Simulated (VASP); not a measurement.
# Co2Ge (P6_3/mmc) in VASP: further runs, part 2 of 2

VASP 6.6.1. Earlier steps stand in the parts before.

## 4. Single point, PBEsol (strain -0.015 along x and y, +0.000 along z)

Contents of INCAR:

```
SYSTEM = Co2Ge
  PREC = Accurate
  ENCUT = 600
  EDIFF = 1E-6
  ISMEAR = 0
  SIGMA = 0.15
  LREAL = .False.
  LASPH = .True.
  NELM = 120
  ALGO = Normal
  ISIF = 2
  LWAVE = .False.
  LCHARG = .False.
  GGA = PS
  NBANDS = 41
  GGA_COMPAT = .False.
```

Contents of KPOINTS:

```
regular mesh
0
Gamma
  12 12 10
  0 0 0
```

Contents of POSCAR:

```
Co2Ge
1.0
    3.8882069853      0.0000000000      0.0000000000
   -1.9441034926      3.3672860244      0.0000000000
    0.0000000000      0.0000000000      4.9315108746
Co Ge
4 2
Direct
    0.6666666667      0.3333333333      0.2500000000
    0.0000000000      0.0000000000      0.5000000000
    0.0000000000      0.0000000000      0.0000000000
    0.3333333333      0.6666666667      0.7500000000
    0.3333333333      0.6666666667      0.2500000000
    0.6666666667      0.3333333333      0.7500000000
```

Potentials or basis: VASP PAW PBE potentials, release 64 (Co, Ge_d).

The run is started by

```
$ cat potpaw_PBE.64/Co/POTCAR potpaw_PBE.64/Ge_d/POTCAR > POTCAR
$ mpirun -np 1 vasp_std > vasp.out
```

OUTCAR:

```text
SYSTEM = Co2Ge
   PREC = Accurate
   ENCUT = 600
   EDIFF = 1E-6
   ISMEAR = 0
   LREAL = .False.
   LASPH = .True.
   NELM = 120
   ISIF = 2
   GGA = PS

 ion  position               nearest neighbor table
   1  0.667  0.333  0.250-   5 2.24   5 2.24   5 2.24   6 2.47   6 2.47   2 2.56   3 2.56   2 2.56
                             3 2.56   2 2.56   3 2.56
   2  0.000  0.000  0.500-   3 2.47   3 2.47   4 2.56   5 2.56   6 2.56   1 2.56   4 2.56   5 2.56
                             1 2.56   6 2.56   1 2.56   6 2.56   4 2.56   5 2.56
   3  0.000  0.000  0.000-   2 2.47   2 2.47   4 2.56   5 2.56   6 2.56   1 2.56   4 2.56   5 2.56
                             1 2.56   6 2.56   1 2.56   6 2.56   4 2.56   5 2.56
   4  0.333  0.667  0.750-   6 2.24   6 2.24   6 2.24   5 2.47   5 2.47   2 2.56   3 2.56   3 2.56
                             2 2.56   3 2.56   2 2.56
   5  0.333  0.667  0.250-   1 2.24   1 2.24   1 2.24   4 2.47   4 2.47   3 2.56   2 2.56   3 2.56
                             2 2.56   3 2.56   2 2.56
   6  0.667  0.333  0.750-   4 2.24   4 2.24   4 2.24   1 2.47   1 2.47   3 2.56   2 2.56   2 2.56
                             3 2.56   2 2.56   3 2.56

  LATTYP: Found a hexagonal cell.
 ALAT       =     3.8882069853
 C/A-ratio  =     1.2683251929

  Lattice vectors:

 A1 = (   3.8882069853,   0.0000000000,   0.0000000000)
 A2 = (  -1.9441034926,   3.3672860244,   0.0000000000)
 A3 = (   0.0000000000,   0.0000000000,   4.9315108746)

Analysis of symmetry for initial positions (statically):
=====================================================================
 Subroutine PRICEL returns:
 Original cell was already a primitive cell.

 Routine SETGRP: Setting up the symmetry group for a
 hexagonal supercell.

 Subroutine GETGRP returns: Found 24 space group operations
 (whereof 12 operations were pure point group operations)
 out of a pool of 24 trial point group operations.

The static configuration has the point symmetry D_3d.
 The point group associated with its full space group is D_6h.

Analysis of symmetry for dynamics (positions and initial velocities):
=====================================================================
 Subroutine PRICEL returns:
 Original cell was already a primitive cell.

 Routine SETGRP: Setting up the symmetry group for a
 hexagonal supercell.

 Subroutine GETGRP returns: Found 24 space group operations
 (whereof 12 operations were pure point group operations)
 out of a pool of 24 trial point group operations.

The dynamic configuration has the point symmetry D_3d.
 The point group associated with its full space group is D_6h.

 Subroutine INISYM returns: Found 24 space group operations
 (whereof 12 operations are pure point group operations),
 and found     1 'primitive' translations

----------------------------------------------------------------------------------------

                                     Primitive cell

  volume of cell :      64.5668

  direct lattice vectors                    reciprocal lattice vectors
     3.888206985  0.000000000  0.000000000     0.257187954  0.148487535  0.000000000
    -1.944103493  3.367286024  0.000000000     0.000000000  0.296975069  0.000000000
     0.000000000  0.000000000  4.931510875     0.000000000  0.000000000  0.202777612

  length of vectors
     3.888206985  3.888206985  4.931510875     0.296975069  0.296975069  0.202777612
[... 41 lines left out ...]

 Found    114 irreducible k-points:

 Following reciprocal coordinates:
            Coordinates               Weight
  0.000000  0.000000  0.000000      1.000000
  0.083333  0.000000  0.000000      6.000000
  0.166667  0.000000  0.000000      6.000000
  0.250000  0.000000  0.000000      6.000000
  0.333333 -0.000000  0.000000      6.000000
  0.416667  0.000000  0.000000      6.000000
[... 16 lines left out ...]
  0.250000  0.000000  0.100000     12.000000
  0.333333 -0.000000  0.100000     12.000000
 [... further k-points ...]
   k-points           NKPTS =    114   k-points in BZ     NKDIM =    114   number of bands    NBANDS=     41
   number of dos      NEDOS =    301   number of ions     NIONS =      6
   total plane-waves  NPLWV =  40960
   dimension x,y,z NGX =    32 NGY =   32 NGZ =   40
   dimension x,y,z NGXF=    64 NGYF=   64 NGZF=   80
   ions per type =               4   2
   NGX,Y,Z   is equivalent  to a cutoff of  13.68, 13.68, 13.48 a.u.
   NGXF,Y,Z  is equivalent  to a cutoff of  27.36, 27.36, 26.97 a.u.
 SYSTEM =  Co2Ge
   PREC   = accura    normal or accurate (medium, high low for compatibility)
   ISTART =      0    job   : 0-new  1-cont  2-samecut
   ICHARG =      2    charge: 1-file 2-atom 10-const
   ISPIN  =      1    spin polarized calculation?
   LNONCOLLINEAR =      F non collinear calculations
   LSORBIT =      F    spin-orbit coupling
   LASPH  =      T    aspherical Exc in radial PAW
   ENCUT  =  600.0 eV  44.10 Ry    6.64 a.u.   7.77  7.77  9.85*2*pi/ulx,y,z
   NELM   =    120;   NELMIN=  2; NELMDL= -5     # of ELM steps
   EDIFF  = 0.1E-05   stopping-criterion for ELM
   LREAL  =      F    real-space projection
   EDIFFG = 0.1E-04   stopping-criterion for IOM
   NSW    =      0    number of steps for IOM
   IBRION =     -1    ionic relax: 0-MD 1-quasi-New 2-CG
   NFREE  =      0    steps in history (QN), initial steepest desc. (CG)
   ISIF   =      2    stress and relaxation
   ISYM   =      2    0-nonsym 1-usesym 2-fastsym
   POTIM  = 0.5000    time-step for ionic-motion
   TEBEG  =    0.0;   TEEND  =   0.0 temperature during run
   PSTRESS=    0.0 pullay stress
   NELECT =      64.0000    total number of electrons
   NUPDOWN=      -1.0000    fix difference up-down
   EMIN   =  10.00;   EMAX   =-10.00  energy-range for DOS
   EFERMI =   0.00;   METHOD = LEGACY
   ISMEAR =     0;   SIGMA  =   0.15  broadening in eV -4-tet -1-fermi 0-gaus
   EFERMI_NEDOS =   21; number of points for ismear=-14 and -15
   IALGO  =     38    algorithm
   IMIX   =      4    mixing-type and parameters
     AMIX     =   0.40;   BMIX     =  1.00
     AMIX_MAG =   1.60;   BMIX_MAG =  1.00
  volume/ion in A,a.u.               =      10.76        72.62
  Fermi-wavevector in a.u.,A,eV,Ry     =   1.632294  3.084588 36.251137  2.664383
  Thomas-Fermi vector in A             =   2.724288
   LORBIT       =      0    0 simple, 1 ext, 2 COOP (PROOUT), +10 PAW based schemes
   GGA     = PS    functional components
   LHFCALC =     F    Hartree Fock is set to
   AEXX    =    0.0000 exact exchange contribution
   IVDW    =     0    specifies the selected vdW correction
   LEPSILON=     F    determine dielectric tensor
   LRPA    =     F    only Hartree local field effects (RPA)
 non-spin polarized calculation
 Gauss-broadening in eV      SIGMA  =   0.15
  energy-cutoff  :      600.00
  volume of cell :       64.57
 maximum number of plane-waves:      2197
 NGX is ok and might be reduce to    32
   NGX = 15   NGY = 15   NGZ = 19

 number of electron      64.0000017 magnetization

 Free energy of the ion-electron system (eV)
  ---------------------------------------------------
  ext. energy  EPLUGINS =         0.00000000
  ---------------------------------------------------
  free energy    TOTEN  =       -41.79132358 eV

  energy without entropy =      -41.72505807  energy(sigma->0) =      -41.75819083

 E-fermi :  11.2813     XC(G=0): -13.9400

 val. band max:       11.2770434664   @ k =   0.2500   0.0000   0.1000
 cond. band min:      11.2825262739   @ k =   0.5000   0.0000   0.2000
 fundamental gap:      0.0054828075
 Fermi energy:        11.2813396608

 k-point     1 :       0.0000    0.0000    0.0000
  band No.  band energies     occupation
      1     -13.1008      2.00000
      2     -13.0925      2.00000
      3     -13.0690      2.00000
      4     -13.0690      2.00000
      5     -13.0303      2.00000
      6     -13.0303      2.00000
[... 1045 lines left out ...]
     40      17.6014      0.00000
     41      19.4387      0.00000

 [... further k-points ...]
[... 5 lines left out ...]
  --------------------------------------------------------------------------------------
  -------------------------------------------------------------------------------------
  Total        4.1813619      4.1813619      1.4440316      0.0000000     -0.0000000     -0.0000000
  in kB      103.7573705    103.7573705     35.8325648      0.0000000     -0.0000000     -0.0000000
  external PRESSURE =      81.1157686 kB  Pullay stress =       0.0000000 kB

 VOLUME and BASIS-vectors are now :
 -----------------------------------------------------------------------------
  energy-cutoff  :      600.00
  volume of cell :       64.57
      direct lattice vectors                 reciprocal lattice vectors
     3.888206985  0.000000000  0.000000000     0.257187954  0.148487535  0.000000000
    -1.944103493  3.367286024  0.000000000     0.000000000  0.296975069  0.000000000
     0.000000000  0.000000000  4.931510875     0.000000000  0.000000000  0.202777612

 POSITION                                       TOTAL-FORCE (eV/Angst)
 -----------------------------------------------------------------------------------
      1.94410      1.12243      1.23288        -0.000000      0.000000      0.000000
      0.00000      0.00000      2.46576        -0.000000     -0.000000      0.000000
      0.00000      0.00000      0.00000        -0.000000     -0.000000      0.000000
     -0.00000      2.24486      3.69863         0.000000      0.000000      0.000000
     -0.00000      2.24486      1.23288        -0.000000      0.000000      0.000000
      1.94410      1.12243      3.69863        -0.000000     -0.000000      0.000000
 -----------------------------------------------------------------------------------
    total drift:                               -0.000000     -0.000000      0.000000

  FREE ENERGIE OF THE ION-ELECTRON SYSTEM (eV)
  ---------------------------------------------------
  free  energy   TOTEN  =       -41.7913235817 eV

  energy  without entropy=      -41.7250580715  energy(sigma->0) =      -41.75819083
```

Wall time 6.2 min (1 thread of Oxide Virtual Turin-like, shared host); peak memory 0.38 GiB.

What came out:

* Free energy: -41.7913 eV
* Pressure: 8.1 GPa
* Band gap on the k mesh: zero (bands 32 and 33 overlap by 0.75 eV)

Caveat: the cell differs from its parent crystal (strain -0.015 along x and y, +0.000 along z); the stress differs along the axes, from 4 to 10 GPa; the PAW data sets were made with another functional, which shifts forces and pressure a little; the run has no spin polarisation.

## 5. Single point, PBEsol (strain +0.000 along x and y, -0.015 along z)

Contents of INCAR:

```
SYSTEM = Co2Ge
PREC = Accurate
ENCUT = 600
EDIFF = 1E-6
ISMEAR = 0
SIGMA = 0.15
LREAL = .False.
LASPH = .True.
NELM = 120
ALGO = Normal
ISIF = 2
LWAVE = .False.
LCHARG = .False.
GGA = PS
NBANDS = 41
GGA_COMPAT = .False.
```

Contents of KPOINTS:

```
Automatic mesh
0
Gamma
  12 12 10
  0 0 0
```

POSCAR, as its differences from that of step 4:

```diff
@@ -2,5 +2,5 @@
 1.0
-    3.8882069853      0.0000000000      0.0000000000
-   -1.9441034926      3.3672860244      0.0000000000
-    0.0000000000      0.0000000000      4.9315108746
+    3.9474182592      0.0000000000      0.0000000000
+   -1.9737091296      3.4185644918      0.0000000000
+    0.0000000000      0.0000000000      4.8575382115
 Co Ge
```

The run is started by

```
$ cat potpaw_PBE.64/Co/POTCAR potpaw_PBE.64/Ge_d/POTCAR > POTCAR
$ mpirun -np 1 vasp_std > vasp.out
```

Run time: 6.8 min. Hardware: 1 thread of Oxide Virtual Turin-like, shared host; peak memory 0.38 GiB.

Results (log left out):

```
Free energy            : -41.8348 eV
Pressure               : 3.5 GPa
Band gap on the k mesh : zero (bands 32 and 33 overlap by 0.62 eV)
```

Stress tensor (GPa, compression positive):
```
1.95 0.00 0.00
0.00 1.95 0.00
0.00 0.00 6.62
```

Levels at points of the mesh, in eV from the Fermi level:
| k point | band 28 | band 29 | band 30 | band 31 | band 32 | band 33 | band 34 | band 35 | band 36 | band 37 |
| --- | --- | --- | --- | --- | --- | --- | --- | --- | --- | --- |
| (0.00, 0.00, 0.00) | -0.42 | -0.42 | -0.13 | 0.29 | 0.29 | 1.10 | 2.99 | 3.57 | 3.72 | 3.72 |
| (0.50, 0.00, 0.00) | -0.60 | -0.58 | -0.47 | -0.45 | -0.33 | -0.18 | 0.23 | 0.37 | 1.86 | 2.71 |
| (0.00, 0.00, 0.50) | -0.53 | -0.32 | -0.32 | -0.32 | -0.32 | 2.33 | 2.33 | 4.22 | 4.22 | 4.22 |
| (0.50, 0.00, 0.50) | -0.83 | -0.77 | -0.77 | -0.40 | -0.40 | 0.02 | 0.02 | 1.87 | 1.87 | 3.61 |

Caveat: the cell differs from its parent crystal (strain +0.000 along x and y, -0.015 along z); the cell stands under pressure; the PAW data sets were made with another functional, which shifts forces and pressure a little; the run has no spin polarisation. Spin polarisation is off, so any magnetic state and its effect on volume and gap are missing.

## 6. The runs side by side

```tsv
cell	gap on the mesh (eV)	pressure (GPa)
a = 3.829, b = 3.829, c = 5.079 Å, angles 90.0, 90.0, 120.0°, 6 atoms	none	10.6
a = 3.947, b = 3.947, c = 4.784 Å, angles 90.0, 90.0, 120.0°, 6 atoms	none	7.3
a = 3.888, b = 3.888, c = 4.932 Å, angles 90.0, 90.0, 120.0°, 6 atoms	none	8.1
a = 3.947, b = 3.947, c = 4.858 Å, angles 90.0, 90.0, 120.0°, 6 atoms	none	3.5
```

Alike in all rows: task single point; level PBEsol; potentials or basis VASP PAW PBE potentials, release 64 (Co, Ge_d); no spin polarisation; k mesh 12 × 12 × 10; cutoff (eV) 600; smearing gaussian 0.15 eV.

Caveats: the PAW data sets were made with another functional, which shifts forces and pressure a little; the run has no spin polarisation; the stress differs along the axes, from -4 to 18 GPa (at least some runs); the stress differs along the axes, from 4 to 14 GPa (at least some runs); the stress differs along the axes, from 4 to 10 GPa (at least some runs); the cell stands under pressure (at least some runs).

Total energies depend on the potentials used, so only differences within one code and one set of settings carry meaning.
